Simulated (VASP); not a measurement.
# TiCuSn (P6_3mc) in VASP: single point with r2SCAN

Aim: the single point of TiCuSn with r2SCAN.

Everything below comes from runs of VASP 6.6.1. Logs are shortened: lines on timing, memory, paths and dates and some standing lists are left out, and cuts for length are marked.

### Step 1. The cell of the first run

Symmetry: P6_3mc, No. 186, hexagonal system. Conventional cell: a = 4.367 Å, b = 4.367 Å, c = 6.101 Å, α = 90.00°, β = 90.00°, γ = 120.00°. Within 3.7 Å of Ti (site symmetry 3m) lie 6 Cu at 2.80 to 3.12 Å and 6 Sn at 2.93 to 2.97 Å and 2 Ti at 3.05 Å. Cu (site symmetry 3m) has 5 Sn at 2.54 to 3.40 Å and 6 Ti at 2.80 to 3.12 Å within 3.4 Å. Sn (site symmetry 3m) has 5 Cu at 2.54 to 3.40 Å and 6 Ti at 2.93 to 2.97 Å within 3.4 Å.

### Step 2. Single point, r2SCAN

File POSCAR:

```
TiCuSn
1.0
    4.3666711722      0.0000000000      0.0000000000
   -2.1833355861      3.7816481651      0.0000000000
    0.0000000000      0.0000000000      6.1013339093
Ti Cu Sn
2 2 2
Direct
    0.0000000000      0.0000000000      0.4929032418
    0.0000000000      0.0000000000      0.9929032418
    0.6666666667      0.3333333333      0.2928968074
    0.3333333333      0.6666666667      0.7928968074
    0.6666666667      0.3333333333      0.7361999508
    0.3333333333      0.6666666667      0.2361999508
```

File INCAR.step1:

```
SYSTEM = TiCuSn
PREC = Accurate
ENCUT = 520
ISMEAR = 0
SIGMA = 0.1
LREAL = .False.
LASPH = .True.
NELM = 100
NBANDS = 46
GGA = PE
ALGO = Normal
EDIFF = 1E-4
LWAVE = .True.
LCHARG = .False.
```

File INCAR.step2:

```
SYSTEM = TiCuSn
PREC = Accurate
ENCUT = 520
EDIFF = 1E-6
ISMEAR = 0
SIGMA = 0.1
LREAL = .False.
LASPH = .True.
NELM = 100
ALGO = Normal
ISIF = 2
LWAVE = .False.
LCHARG = .False.
METAGGA = R2SCAN
LMIXTAU = .True.
NBANDS = 46
ISTART = 1
```

File KPOINTS:

```
regular mesh
0
Gamma
  9 9 6
  0 0 0
```

Potentials or basis: VASP PAW PBE potentials, release 64 (Ti_sv, Cu, Sn_d).

Launch:

```sh
$ cat potpaw_PBE.64/Ti_sv/POTCAR potpaw_PBE.64/Cu/POTCAR potpaw_PBE.64/Sn_d/POTCAR > POTCAR
$ cp INCAR.step1 INCAR
$ mpirun -np 1 vasp_std > vasp.out
$ cp INCAR.step2 INCAR
$ mpirun -np 1 vasp_std > vasp.out
```

OUTCAR:

```text
SYSTEM = TiCuSn
   PREC = Accurate
   ENCUT = 520
   EDIFF = 1E-6
   ISMEAR = 0
   LREAL = .False.
   LASPH = .True.
   NELM = 100
   ISIF = 2
   METAGGA = R2SCAN
   ISTART = 1

 ion  position               nearest neighbor table
   1  0.000  0.000  0.493-   3 2.80   3 2.80   3 2.80   5 2.93   5 2.93   5 2.93   6 2.97   6 2.97
                             6 2.97
   2  0.000  0.000  0.993-   4 2.80   4 2.80   4 2.80   6 2.93   6 2.93   6 2.93   5 2.97   5 2.97
                             5 2.97
   3  0.667  0.333  0.293-   6 2.54   6 2.54   6 2.54   5 2.70   1 2.80   1 2.80   1 2.80
   4  0.333  0.667  0.793-   5 2.54   5 2.54   5 2.54   6 2.70   2 2.80   2 2.80   2 2.80
   5  0.667  0.333  0.736-   4 2.54   4 2.54   4 2.54   3 2.70   1 2.93   1 2.93   1 2.93   2 2.97
                             2 2.97   2 2.97
   6  0.333  0.667  0.236-   3 2.54   3 2.54   3 2.54   4 2.70   2 2.93   2 2.93   2 2.93   1 2.97
                             1 2.97   1 2.97

  LATTYP: Found a hexagonal cell.
 ALAT       =     4.3666711722
 C/A-ratio  =     1.3972505986

  Lattice vectors:

 A1 = (   4.3666711722,   0.0000000000,   0.0000000000)
 A2 = (  -2.1833355861,   3.7816481651,   0.0000000000)
 A3 = (   0.0000000000,   0.0000000000,   6.1013339093)

Analysis of symmetry for initial positions (statically):
=====================================================================
 Subroutine PRICEL returns:
 Original cell was already a primitive cell.

 Routine SETGRP: Setting up the symmetry group for a
 hexagonal supercell.

 Subroutine GETGRP returns: Found 12 space group operations
 (whereof  6 operations were pure point group operations)
 out of a pool of 24 trial point group operations.

The static configuration has the point symmetry C_3v.
 The point group associated with its full space group is C_6v.

Analysis of symmetry for dynamics (positions and initial velocities):
=====================================================================
 Subroutine PRICEL returns:
 Original cell was already a primitive cell.

 Routine SETGRP: Setting up the symmetry group for a
 hexagonal supercell.

 Subroutine GETGRP returns: Found 12 space group operations
 (whereof  6 operations were pure point group operations)
 out of a pool of 24 trial point group operations.

The dynamic configuration has the point symmetry C_3v.
 The point group associated with its full space group is C_6v.

 Subroutine INISYM returns: Found 12 space group operations
 (whereof  6 operations are pure point group operations),
 and found     1 'primitive' translations

----------------------------------------------------------------------------------------

                                     Primitive cell

  volume of cell :     100.7526

  direct lattice vectors                    reciprocal lattice vectors
     4.366671172  0.000000000  0.000000000     0.229007397  0.132217482  0.000000000
    -2.183335586  3.781648165  0.000000000     0.000000000  0.264434965  0.000000000
     0.000000000  0.000000000  6.101333909     0.000000000  0.000000000  0.163898586

  length of vectors
     4.366671172  4.366671172  6.101333909     0.264434965  0.264434965  0.163898586

  position of ions in fractional coordinates (direct lattice)
     0.000000000  0.000000000  0.492903242
     0.000000000  0.000000000  0.992903242
     0.666666667  0.333333333  0.292896807
     0.333333333  0.666666667  0.792896807
     0.666666667  0.333333333  0.736199951
     0.333333333  0.666666667  0.236199951

  ion indices of the primitive-cell ions
   primitive index   ion index
                 1           1
                 2           2
                 3           3
                 4           4
                 5           5
                 6           6

----------------------------------------------------------------------------------------

 KPOINTS: regular mesh

Automatic generation of k-mesh.
 Grid dimensions read from file:
 generate k-points for:    9    9    6

 Generating k-lattice:

  Cartesian coordinates                     Fractional coordinates (reciprocal lattice)
     0.025445266  0.014690831  0.000000000     0.111111111 -0.000000000  0.000000000
     0.000000000  0.029381663  0.000000000     0.000000000  0.111111111  0.000000000
     0.000000000  0.000000000  0.027316431     0.000000000  0.000000000  0.166666667

  Length of vectors
     0.029381663  0.029381663  0.027316431

  Shift w.r.t. Gamma in fractional coordinates (k-lattice)
     0.000000000  0.000000000  0.000000000

 Subroutine IBZKPT returns following result:
 ===========================================

 Found     48 irreducible k-points:

 Following reciprocal coordinates:
            Coordinates               Weight
  0.000000  0.000000  0.000000      1.000000
  0.111111  0.000000  0.000000      6.000000
  0.222222  0.000000  0.000000      6.000000
  0.333333  0.000000  0.000000      6.000000
  0.444444  0.000000  0.000000      6.000000
  0.111111  0.111111  0.000000      6.000000
[... 16 lines left out ...]
  0.333333  0.222222  0.166667     24.000000
  0.333333  0.333333  0.166667      4.000000
 [... further k-points ...]
   k-points           NKPTS =     48   k-points in BZ     NKDIM =     48   number of bands    NBANDS=     46
   number of dos      NEDOS =    301   number of ions     NIONS =      6
   total plane-waves  NPLWV =  49152
   dimension x,y,z NGX =    32 NGY =   32 NGZ =   48
   dimension x,y,z NGXF=    64 NGYF=   64 NGZF=   96
   ions per type =               2   2   2
   NGX,Y,Z   is equivalent  to a cutoff of  12.18, 12.18, 13.08 a.u.
   NGXF,Y,Z  is equivalent  to a cutoff of  24.37, 24.37, 26.16 a.u.
 SYSTEM =  TiCuSn
   PREC   = accura    normal or accurate (medium, high low for compatibility)
   ISTART =      1    job   : 0-new  1-cont  2-samecut
   ICHARG =      0    charge: 1-file 2-atom 10-const
   ISPIN  =      1    spin polarized calculation?
   LNONCOLLINEAR =      F non collinear calculations
   LSORBIT =      F    spin-orbit coupling
   LASPH  =      T    aspherical Exc in radial PAW
   ENCUT  =  520.0 eV  38.22 Ry    6.18 a.u.   8.12  8.12 11.34*2*pi/ulx,y,z
   NELM   =    100;   NELMIN=  2; NELMDL=  0     # of ELM steps
   EDIFF  = 0.1E-05   stopping-criterion for ELM
   LREAL  =      F    real-space projection
   EDIFFG = 0.1E-04   stopping-criterion for IOM
   NSW    =      0    number of steps for IOM
   IBRION =     -1    ionic relax: 0-MD 1-quasi-New 2-CG
   NFREE  =      0    steps in history (QN), initial steepest desc. (CG)
   ISIF   =      2    stress and relaxation
   ISYM   =      2    0-nonsym 1-usesym 2-fastsym
   POTIM  = 0.5000    time-step for ionic-motion
   TEBEG  =    0.0;   TEEND  =   0.0 temperature during run
   PSTRESS=    0.0 pullay stress
   NELECT =      74.0000    total number of electrons
   NUPDOWN=      -1.0000    fix difference up-down
   EMIN   =  10.00;   EMAX   =-10.00  energy-range for DOS
   EFERMI =   0.00;   METHOD = LEGACY
   ISMEAR =     0;   SIGMA  =   0.10  broadening in eV -4-tet -1-fermi 0-gaus
   EFERMI_NEDOS =   21; number of points for ismear=-14 and -15
   IALGO  =     38    algorithm
   IMIX   =      4    mixing-type and parameters
     AMIX     =   0.40;   BMIX     =  1.00
     AMIX_MAG =   1.60;   BMIX_MAG =  1.00
  volume/ion in A,a.u.               =      16.79       113.32
  Fermi-wavevector in a.u.,A,eV,Ry     =   1.477066  2.791250 29.684161  2.181724
  Thomas-Fermi vector in A             =   2.591516
   LORBIT       =      0    0 simple, 1 ext, 2 COOP (PROOUT), +10 PAW based schemes
   METAGGA = R2SCAN    functional components
   LHFCALC =     F    Hartree Fock is set to
   AEXX    =    0.0000 exact exchange contribution
   IVDW    =     0    specifies the selected vdW correction
   LEPSILON=     F    determine dielectric tensor
   LRPA    =     F    only Hartree local field effects (RPA)
 non-spin polarized calculation
 Gauss-broadening in eV      SIGMA  =   0.10
  energy-cutoff  :      520.00
  volume of cell :      100.75
 maximum number of plane-waves:      2736
   NGX = 17   NGY = 17   NGZ = 23

 number of electron      73.9999986 magnetization

 Free energy of the ion-electron system (eV)
  ---------------------------------------------------
  ext. energy  EPLUGINS =         0.00000000
  ---------------------------------------------------
  free energy    TOTEN  =       -98.49309480 eV

  energy without entropy =      -98.47753434  energy(sigma->0) =      -98.48531457

 E-fermi :   9.6974     XC(G=0): -12.8217

 val. band max:        9.6459332623   @ k =   0.2222   0.2222   0.5000
 cond. band min:       9.6981437610   @ k =   0.4444   0.0000   0.5000
 fundamental gap:      0.0522104987
 Fermi energy:         9.6974105693

 k-point     1 :       0.0000    0.0000    0.0000
  band No.  band energies     occupation
      1     -50.1266      2.00000
      2     -50.1023      2.00000
      3     -25.4454      2.00000
      4     -25.4454      2.00000
      5     -25.4184      2.00000
      6     -25.4184      2.00000
[... 38 lines left out ...]
     45      12.7409      0.00000
     46      13.1000      0.00000

 k-point     2 :       0.1111    0.0000    0.0000
  band No.  band energies     occupation
      1     -50.1265      2.00000
      2     -50.1022      2.00000
      3     -25.4465      2.00000
      4     -25.4456      2.00000
      5     -25.4192      2.00000
      6     -25.4187      2.00000
[... 38 lines left out ...]
     45      12.6568      0.00000
     46      12.8412      0.00000

 k-point     3 :       0.2222    0.0000    0.0000
  band No.  band energies     occupation
      1     -50.1264      2.00000
      2     -50.1022      2.00000
      3     -25.4492      2.00000
      4     -25.4460      2.00000
      5     -25.4212      2.00000
      6     -25.4194      2.00000
[... 1018 lines left out ...]
     45      12.3695      0.00000
     46      12.5167      0.00000

 k-point    24 :       0.3333    0.3333    0.1667
  band No.  band energies     occupation
      1     -50.1245      2.00000
      2     -50.1036      2.00000
      3     -25.4495      2.00000
      4     -25.4494      2.00000
      5     -25.4254      2.00000
      6     -25.4253      2.00000
[... 38 lines left out ...]
     45      12.3336      0.00000
     46      12.3336      0.00000

 [... further k-points ...]

------------------------ aborting loop because EDIFF is reached ----------------------------------------

  FORCE on cell =-STRESS in cart. coord.  units (eV):
  Direction    XX          YY          ZZ          XY          YZ          ZX
  --------------------------------------------------------------------------------------
  -------------------------------------------------------------------------------------
  Total        0.2732601      0.2732601      0.1839922      0.0000000     -0.0000000      0.0000000
  in kB        4.3454059      4.3454059      2.9258598      0.0000000     -0.0000000      0.0000000
  external PRESSURE =       3.8722239 kB  Pullay stress =       0.0000000 kB

 VOLUME and BASIS-vectors are now :
 -----------------------------------------------------------------------------
  energy-cutoff  :      520.00
  volume of cell :      100.75
      direct lattice vectors                 reciprocal lattice vectors
     4.366671172  0.000000000  0.000000000     0.229007397  0.132217482  0.000000000
    -2.183335586  3.781648165  0.000000000     0.000000000  0.264434965  0.000000000
     0.000000000  0.000000000  6.101333909     0.000000000  0.000000000  0.163898586

 POSITION                                       TOTAL-FORCE (eV/Angst)
 -----------------------------------------------------------------------------------
      0.00000      0.00000      3.00737        -0.000000     -0.000000      0.007280
      0.00000      0.00000      6.05803        -0.000000      0.000000      0.007280
      2.18334      1.26055      1.78706         0.000000      0.000000     -0.014036
     -0.00000      2.52110      4.83773         0.000000      0.000000     -0.014036
      2.18334      1.26055      4.49180        -0.000000      0.000000      0.006755
     -0.00000      2.52110      1.44113        -0.000000      0.000000      0.006755
 -----------------------------------------------------------------------------------
    total drift:                                0.000000      0.000000     -0.002280

  FREE ENERGIE OF THE ION-ELECTRON SYSTEM (eV)
  ---------------------------------------------------
  free  energy   TOTEN  =       -98.4930948017 eV

  energy  without entropy=      -98.4775343448  energy(sigma->0) =      -98.48531457
```

Run time: 10 min. Hardware: 1 thread of Intel Xeon Platinum 8259CL at 2.50GHz (Skylake/Cascade Lake), shared host; peak memory 0.36 GiB.

Results:

```
Free energy            : -98.4931 eV
Pressure               : 0.4 GPa
Largest force          : 0.014 eV/Å
Band gap on the k mesh : zero (bands 37 and 38 overlap by 0.54 eV)
```

Forces in eV/Å, atoms in the order of the input:
```
Ti   0.000  0.000  0.007
Ti   0.000  0.000  0.007
Cu   0.000  0.000 -0.014
Cu   0.000  0.000 -0.014
Sn   0.000  0.000  0.007
Sn   0.000  0.000  0.007
```

Caveat: the PAW data sets were made with another functional, which shifts forces and pressure a little; spin-orbit coupling is left out, which moves the levels of the heavy elements.

The gap in the log of VASP goes by the Fermi energy; the results here count the filled bands.